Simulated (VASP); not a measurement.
# KCaCl3 (Cm) in VASP: single point with PBEsol

Aim: the single point of KCaCl3 with PBEsol.

Everything below comes from runs of VASP 6.6.1. Logs are shortened: lines on timing, memory, paths and dates and some standing lists are left out, and cuts for length are marked.

## 1. The cell of the first run

Symmetry: Cm, No. 8, monoclinic system. Conventional cell: a = 7.646 Å, b = 7.649 Å, c = 5.407 Å, α = 90.00°, β = 90.01°, γ = 90.00°. Within 4.9 Å of K (site symmetry m) lie 12 Cl at 3.75 to 3.90 Å and 8 Ca at 4.64 to 4.73 Å. Ca (site symmetry m) has 6 Cl at 2.70 to 2.71 Å within 3.6 Å. Within 3.6 Å of Cl (site symmetry 1) lie 2 Ca at 2.70 to 2.71 Å. Within 3.6 Å of Cl (site symmetry m) lie 2 Ca at 2.70 Å.

## 2. Single point, PBEsol

Input file INCAR:

```
SYSTEM = KCaCl3
PREC = Accurate
ENCUT = 500
EDIFF = 1E-6
ISMEAR = 0
SIGMA = 0.01
LREAL = .FALSE.
LASPH = .TRUE.
NELM = 120
ALGO = Normal
ISIF = 2
LWAVE = .FALSE.
LCHARG = .FALSE.
GGA = PS
NBANDS = 28
GGA_COMPAT = .FALSE.
```

Input file KPOINTS:

```
Automatic mesh
0
G
  4 4 4
  0 0 0
```

Input file POSCAR:

```
KCaCl3
1.0
    3.8228650000     -3.8243140000      0.0000000000
    3.8228650000      3.8243140000      0.0000000000
   -0.0005280000      0.0000000000      5.4065170000
K Ca Cl
1 1 3
Direct
    0.9980470000      0.9980470000      0.9999850000
    0.4978940000      0.4978940000      0.4852130000
    0.4955230000      0.9994210000      0.4827760000
    0.5072890000      0.5072890000      0.9851410000
    0.9994210000      0.4955230000      0.4827760000
```

Potentials or basis: VASP PAW PBE potentials, release 64 (K_sv, Ca_sv, Cl).

Launch:

```bash
cat potpaw_PBE.64/K_sv/POTCAR potpaw_PBE.64/Ca_sv/POTCAR potpaw_PBE.64/Cl/POTCAR > POTCAR
mpirun -np 1 vasp_std > vasp.out
```

OUTCAR:

```text
SYSTEM = KCaCl3
   PREC = Accurate
   ENCUT = 500
   EDIFF = 1E-6
   ISMEAR = 0
   LREAL = .FALSE.
   LASPH = .TRUE.
   NELM = 120
   ISIF = 2
   GGA = PS

 ion  position               nearest neighbor table
   1  0.998  0.998  1.000-
   2  0.498  0.498  0.485-   3 2.70   5 2.70   4 2.70   4 2.70   5 2.71   3 2.71
   3  0.496  0.999  0.483-   2 2.70   2 2.71
   4  0.507  0.507  0.985-   2 2.70   2 2.70
   5  0.999  0.496  0.483-   2 2.70   2 2.71

  LATTYP: Found a base centered monoclinic cell.
 ALAT       =     7.6457300000
 B/A-ratio  =     1.0003790351
 C/A-ratio  =     0.7071289499
 COS(beta)  =    -0.0000976599

  Lattice vectors:

 A1 = (   3.8228650000,  -3.8243140000,   0.0000000000)
 A2 = (   3.8228650000,   3.8243140000,   0.0000000000)
 A3 = (  -0.0005280000,   0.0000000000,   5.4065170000)

Analysis of symmetry for initial positions (statically):
=====================================================================
 Subroutine PRICEL returns:
 Original cell was already a primitive cell.

 Routine SETGRP: Setting up the symmetry group for a
 base centered monoclinic supercell.

 Subroutine GETGRP returns: Found  2 space group operations
 (whereof  2 operations were pure point group operations)
 out of a pool of  4 trial point group operations.

The static configuration has the point symmetry C_1h.

Analysis of symmetry for dynamics (positions and initial velocities):
=====================================================================
 Subroutine PRICEL returns:
 Original cell was already a primitive cell.

 Routine SETGRP: Setting up the symmetry group for a
 base centered monoclinic supercell.

 Subroutine GETGRP returns: Found  2 space group operations
 (whereof  2 operations were pure point group operations)
 out of a pool of  4 trial point group operations.

The dynamic configuration has the point symmetry C_1h.

 Subroutine INISYM returns: Found  2 space group operations
 (whereof  2 operations are pure point group operations),
 and found     1 'primitive' translations

----------------------------------------------------------------------------------------

                                     Primitive cell

  volume of cell :     158.0848

  direct lattice vectors                    reciprocal lattice vectors
     3.822865000 -3.824314000  0.000000000     0.130791958 -0.130742402  0.000012773
     3.822865000  3.824314000  0.000000000     0.130791958  0.130742402  0.000012773
    -0.000528000  0.000000000  5.406517000     0.000000000  0.000000000  0.184961963

  length of vectors
     5.407372225  5.407372225  5.406517026     0.184932724  0.184932724  0.184961963

  position of ions in fractional coordinates (direct lattice)
     0.998047000  0.998047000  0.999985000
     0.497894000  0.497894000  0.485213000
     0.495523000  0.999421000  0.482776000
     0.507289000  0.507289000  0.985141000
     0.999421000  0.495523000  0.482776000

  ion indices of the primitive-cell ions
   primitive index   ion index
                 1           1
                 2           2
                 3           3
                 4           4
                 5           5

----------------------------------------------------------------------------------------

 KPOINTS: Automatic mesh

Automatic generation of k-mesh.
 Grid dimensions read from file:
 generate k-points for:    4    4    4

 Generating k-lattice:

  Cartesian coordinates                     Fractional coordinates (reciprocal lattice)
     0.032697990 -0.032685601  0.000003193     0.250000000  0.000000000  0.000000000
     0.032697990  0.032685601  0.000003193     0.000000000  0.250000000  0.000000000
     0.000000000  0.000000000  0.046240491     0.000000000  0.000000000  0.250000000

  Length of vectors
     0.046233181  0.046233181  0.046240491

  Shift w.r.t. Gamma in fractional coordinates (k-lattice)
     0.000000000  0.000000000  0.000000000

 Subroutine IBZKPT returns following result:
 ===========================================

 Found     24 irreducible k-points:

 Following reciprocal coordinates:
            Coordinates               Weight
  0.000000  0.000000  0.000000      1.000000
  0.250000  0.000000  0.000000      4.000000
  0.500000  0.000000  0.000000      2.000000
  0.250000  0.250000  0.000000      2.000000
  0.500000  0.250000  0.000000      4.000000
 -0.250000  0.250000  0.000000      2.000000
[... 16 lines left out ...]
 -0.250000  0.250000  0.500000      2.000000
  0.500000  0.500000  0.500000      1.000000
   k-points           NKPTS =     24   k-points in BZ     NKDIM =     24   number of bands    NBANDS=     28
   number of dos      NEDOS =    301   number of ions     NIONS =      5
   total plane-waves  NPLWV =  64000
   dimension x,y,z NGX =    40 NGY =   40 NGZ =   40
   dimension x,y,z NGXF=    80 NGYF=   80 NGZF=   80
   ions per type =               1   1   3
   NGX,Y,Z   is equivalent  to a cutoff of  12.30, 12.30, 12.30 a.u.
   NGXF,Y,Z  is equivalent  to a cutoff of  24.60, 24.60, 24.60 a.u.
 SYSTEM =  KCaCl3
   PREC   = accura    normal or accurate (medium, high low for compatibility)
   ISTART =      0    job   : 0-new  1-cont  2-samecut
   ICHARG =      2    charge: 1-file 2-atom 10-const
   ISPIN  =      1    spin polarized calculation?
   LNONCOLLINEAR =      F non collinear calculations
   LSORBIT =      F    spin-orbit coupling
   LASPH  =      T    aspherical Exc in radial PAW
   ENCUT  =  500.0 eV  36.75 Ry    6.06 a.u.   9.86  9.86  9.86*2*pi/ulx,y,z
   NELM   =    120;   NELMIN=  2; NELMDL= -5     # of ELM steps
   EDIFF  = 0.1E-05   stopping-criterion for ELM
   LREAL  =      F    real-space projection
   EDIFFG = 0.1E-04   stopping-criterion for IOM
   NSW    =      0    number of steps for IOM
   IBRION =     -1    ionic relax: 0-MD 1-quasi-New 2-CG
   NFREE  =      0    steps in history (QN), initial steepest desc. (CG)
   ISIF   =      2    stress and relaxation
   ISYM   =      2    0-nonsym 1-usesym 2-fastsym
   POTIM  = 0.5000    time-step for ionic-motion
   TEBEG  =    0.0;   TEEND  =   0.0 temperature during run
   PSTRESS=    0.0 pullay stress
   NELECT =      40.0000    total number of electrons
   NUPDOWN=      -1.0000    fix difference up-down
   EMIN   =  10.00;   EMAX   =-10.00  energy-range for DOS
   EFERMI =   0.00;   METHOD = LEGACY
   ISMEAR =     0;   SIGMA  =   0.01  broadening in eV -4-tet -1-fermi 0-gaus
   EFERMI_NEDOS =   21; number of points for ismear=-14 and -15
   IALGO  =     38    algorithm
   IMIX   =      4    mixing-type and parameters
     AMIX     =   0.40;   BMIX     =  1.00
     AMIX_MAG =   1.60;   BMIX_MAG =  1.00
  volume/ion in A,a.u.               =      31.62       213.36
  Fermi-wavevector in a.u.,A,eV,Ry     =   1.035456  1.956727 14.587735  1.072168
  Thomas-Fermi vector in A             =   2.169800
   LORBIT       =      0    0 simple, 1 ext, 2 COOP (PROOUT), +10 PAW based schemes
   GGA     = PS    functional components
   LHFCALC =     F    Hartree Fock is set to
   AEXX    =    0.0000 exact exchange contribution
   IVDW    =     0    specifies the selected vdW correction
   LEPSILON=     F    determine dielectric tensor
   LRPA    =     F    only Hartree local field effects (RPA)
 non-spin polarized calculation
 Gauss-broadening in eV      SIGMA  =   0.01
  energy-cutoff  :      500.00
  volume of cell :      158.08
 maximum number of plane-waves:      4032
   NGX = 19   NGY = 19   NGZ = 19

 number of electron      40.0000001 magnetization

 Free energy of the ion-electron system (eV)
  ---------------------------------------------------
  ext. energy  EPLUGINS =         0.00000000
  ---------------------------------------------------
  free energy    TOTEN  =       -20.19690910 eV

  energy without entropy =      -20.19690910  energy(sigma->0) =      -20.19690910

 E-fermi :  -1.0635     XC(G=0):  -7.6775

 val. band max:       -1.2154525312   @ k =   0.5000   0.5000   0.5000
 cond. band min:       3.4156637674   @ k =   0.0000   0.0000   0.0000
 fundamental gap:      4.6311162986
 Fermi energy:        -1.0635338328

 k-point     1 :       0.0000    0.0000    0.0000
  band No.  band energies     occupation
      1     -39.1730      2.00000
      2     -29.4377      2.00000
      3     -20.3110      2.00000
      4     -20.3108      2.00000
      5     -20.3104      2.00000
      6     -14.0461      2.00000
[... 20 lines left out ...]
     27       5.8815      0.00000
     28       5.8831      0.00000

 k-point     2 :       0.2500    0.0000    0.0000
  band No.  band energies     occupation
      1     -39.1729      2.00000
      2     -29.4376      2.00000
      3     -20.3293      2.00000
      4     -20.3107      2.00000
      5     -20.3102      2.00000
      6     -13.9942      2.00000
[... 20 lines left out ...]
     27       6.1995      0.00000
     28       6.2916      0.00000

 k-point     3 :       0.5000    0.0000    0.0000
  band No.  band energies     occupation
      1     -39.1728      2.00000
      2     -29.4376      2.00000
      3     -20.3473      2.00000
      4     -20.3105      2.00000
      5     -20.3100      2.00000
      6     -13.9536      2.00000
[... 20 lines left out ...]
     27       6.4631      0.00000
     28       6.8602      0.00000

 k-point     4 :       0.2500    0.2500    0.0000
  band No.  band energies     occupation
      1     -39.1728      2.00000
      2     -29.4376      2.00000
      3     -20.3292      2.00000
      4     -20.3289      2.00000
      5     -20.3101      2.00000
      6     -13.9325      2.00000
[... 20 lines left out ...]
     27       6.5598      0.00000
     28       6.7061      0.00000

 k-point     5 :       0.5000    0.2500    0.0000
  band No.  band energies     occupation
      1     -39.1727      2.00000
      2     -29.4375      2.00000
      3     -20.3471      2.00000
      4     -20.3288      2.00000
      5     -20.3098      2.00000
      6     -13.8801      2.00000
[... 20 lines left out ...]
     27       7.0711      0.00000
     28       7.1133      0.00000

 k-point     6 :      -0.2500    0.2500    0.0000
  band No.  band energies     occupation
      1     -39.1728      2.00000
      2     -29.4376      2.00000
      3     -20.3292      2.00000
      4     -20.3289      2.00000
      5     -20.3101      2.00000
      6     -13.9322      2.00000
[... 463 lines left out ...]
      5     -20.3285      2.00000
      6     -13.8047      2.00000
[... 20 lines left out ...]
     27       7.1207      0.00000
     28       7.2499      0.00000

 k-point    22 :       0.5000    0.2500    0.5000
  band No.  band energies     occupation
      1     -39.1725      2.00000
      2     -29.4373      2.00000
      3     -20.3467      2.00000
      4     -20.3461      2.00000
      5     -20.3284      2.00000
      6     -13.7275      2.00000
[... 20 lines left out ...]
     27       6.5942      0.00000
     28       7.1547      0.00000

 k-point    23 :      -0.2500    0.2500    0.5000
  band No.  band energies     occupation
      1     -39.1726      2.00000
      2     -29.4374      2.00000
      3     -20.3463      2.00000
      4     -20.3288      2.00000
      5     -20.3284      2.00000
      6     -13.8048      2.00000
[... 20 lines left out ...]
     27       7.1184      0.00000
     28       7.2052      0.00000

 k-point    24 :       0.5000    0.5000    0.5000
  band No.  band energies     occupation
      1     -39.1724      2.00000
      2     -29.4373      2.00000
      3     -20.3465      2.00000
      4     -20.3464      2.00000
      5     -20.3459      2.00000
      6     -13.6430      2.00000
[... 20 lines left out ...]
     27       6.2553      0.00000
     28       8.1533      0.00000

------------------------ aborting loop because EDIFF is reached ----------------------------------------

  FORCE on cell =-STRESS in cart. coord.  units (eV):
  Direction    XX          YY          ZZ          XY          YZ          ZX
  --------------------------------------------------------------------------------------
  -------------------------------------------------------------------------------------
  Total       -1.2762891     -1.2744527     -1.2780256      0.0000000      0.0000000      0.0013940
  in kB      -12.9350929    -12.9164813    -12.9526924      0.0000000      0.0000000      0.0141285
  external PRESSURE =     -12.9347555 kB  Pullay stress =       0.0000000 kB

 VOLUME and BASIS-vectors are now :
 -----------------------------------------------------------------------------
  energy-cutoff  :      500.00
  volume of cell :      158.08
      direct lattice vectors                 reciprocal lattice vectors
     3.822865000 -3.824314000  0.000000000     0.130791958 -0.130742402  0.000012773
     3.822865000  3.824314000  0.000000000     0.130791958  0.130742402  0.000012773
    -0.000528000  0.000000000  5.406517000     0.000000000  0.000000000  0.184961963

 POSITION                                       TOTAL-FORCE (eV/Angst)
 -----------------------------------------------------------------------------------
      7.63027      0.00000      5.40644        -0.013024      0.000000      0.024163
      3.80651      0.00000      2.62331         0.049785      0.000000      0.010999
      5.71471      1.92706      2.61014        -0.011375     -0.013584     -0.016216
      3.87807      0.00000      5.32618        -0.014010      0.000000     -0.002731
      5.71471     -1.92706      2.61014        -0.011375      0.013584     -0.016216
 -----------------------------------------------------------------------------------
    total drift:                                0.000557      0.000000      0.000366

  FREE ENERGIE OF THE ION-ELECTRON SYSTEM (eV)
  ---------------------------------------------------
  free  energy   TOTEN  =       -20.1969090989 eV

  energy  without entropy=      -20.1969090989  energy(sigma->0) =      -20.19690910
```

It took 95 s on 1 thread of Intel Xeon (Emerald Rapids), shared host; peak memory 0.29 GiB.

Results:

| Item | Value |
| --- | --- |
| Free energy | -20.1969 eV |
| Pressure | -1.3 GPa |
| Largest force | 0.051 eV/Å |
| Band gap on the k mesh | 4.63 eV (least direct gap 4.92 eV) |

Forces on the atoms (eV/Å):
```
K   -0.013  0.000  0.024
Ca   0.050  0.000  0.011
Cl  -0.011 -0.014 -0.016
Cl  -0.014  0.000 -0.003
Cl  -0.011  0.014 -0.016
```

Levels at points of the mesh, in eV from the valence-band top:
```csv
k point,band 16,band 17,band 18,band 19,band 20,band 21,band 22,band 23,band 24,band 25
"(0.00, 0.00, 0.00)",-0.51,-0.51,-0.29,-0.29,-0.28,4.63,5.56,5.56,5.57,6.91
"(0.50, 0.00, 0.00)",-0.84,-0.84,-0.64,-0.38,-0.37,5.72,6.44,6.46,6.62,6.63
"(0.50, 0.50, 0.00)",-0.86,-0.85,-0.81,-0.81,-0.01,6.68,6.68,7.01,7.12,7.64
"(0.00, 0.00, 0.50)",-0.84,-0.83,-0.64,-0.38,-0.38,5.71,6.43,6.46,6.62,6.63
"(0.50, 0.00, 0.50)",-0.86,-0.86,-0.81,-0.80,-0.01,6.67,6.68,7.00,7.12,7.64
"(0.50, 0.50, 0.50)",-1.38,-1.38,0.00,0.00,0.00,6.27,7.25,7.26,7.27,7.46
```

Caveat: the PAW data sets were made with another functional, which shifts forces and pressure a little. A k mesh can miss the band edges.
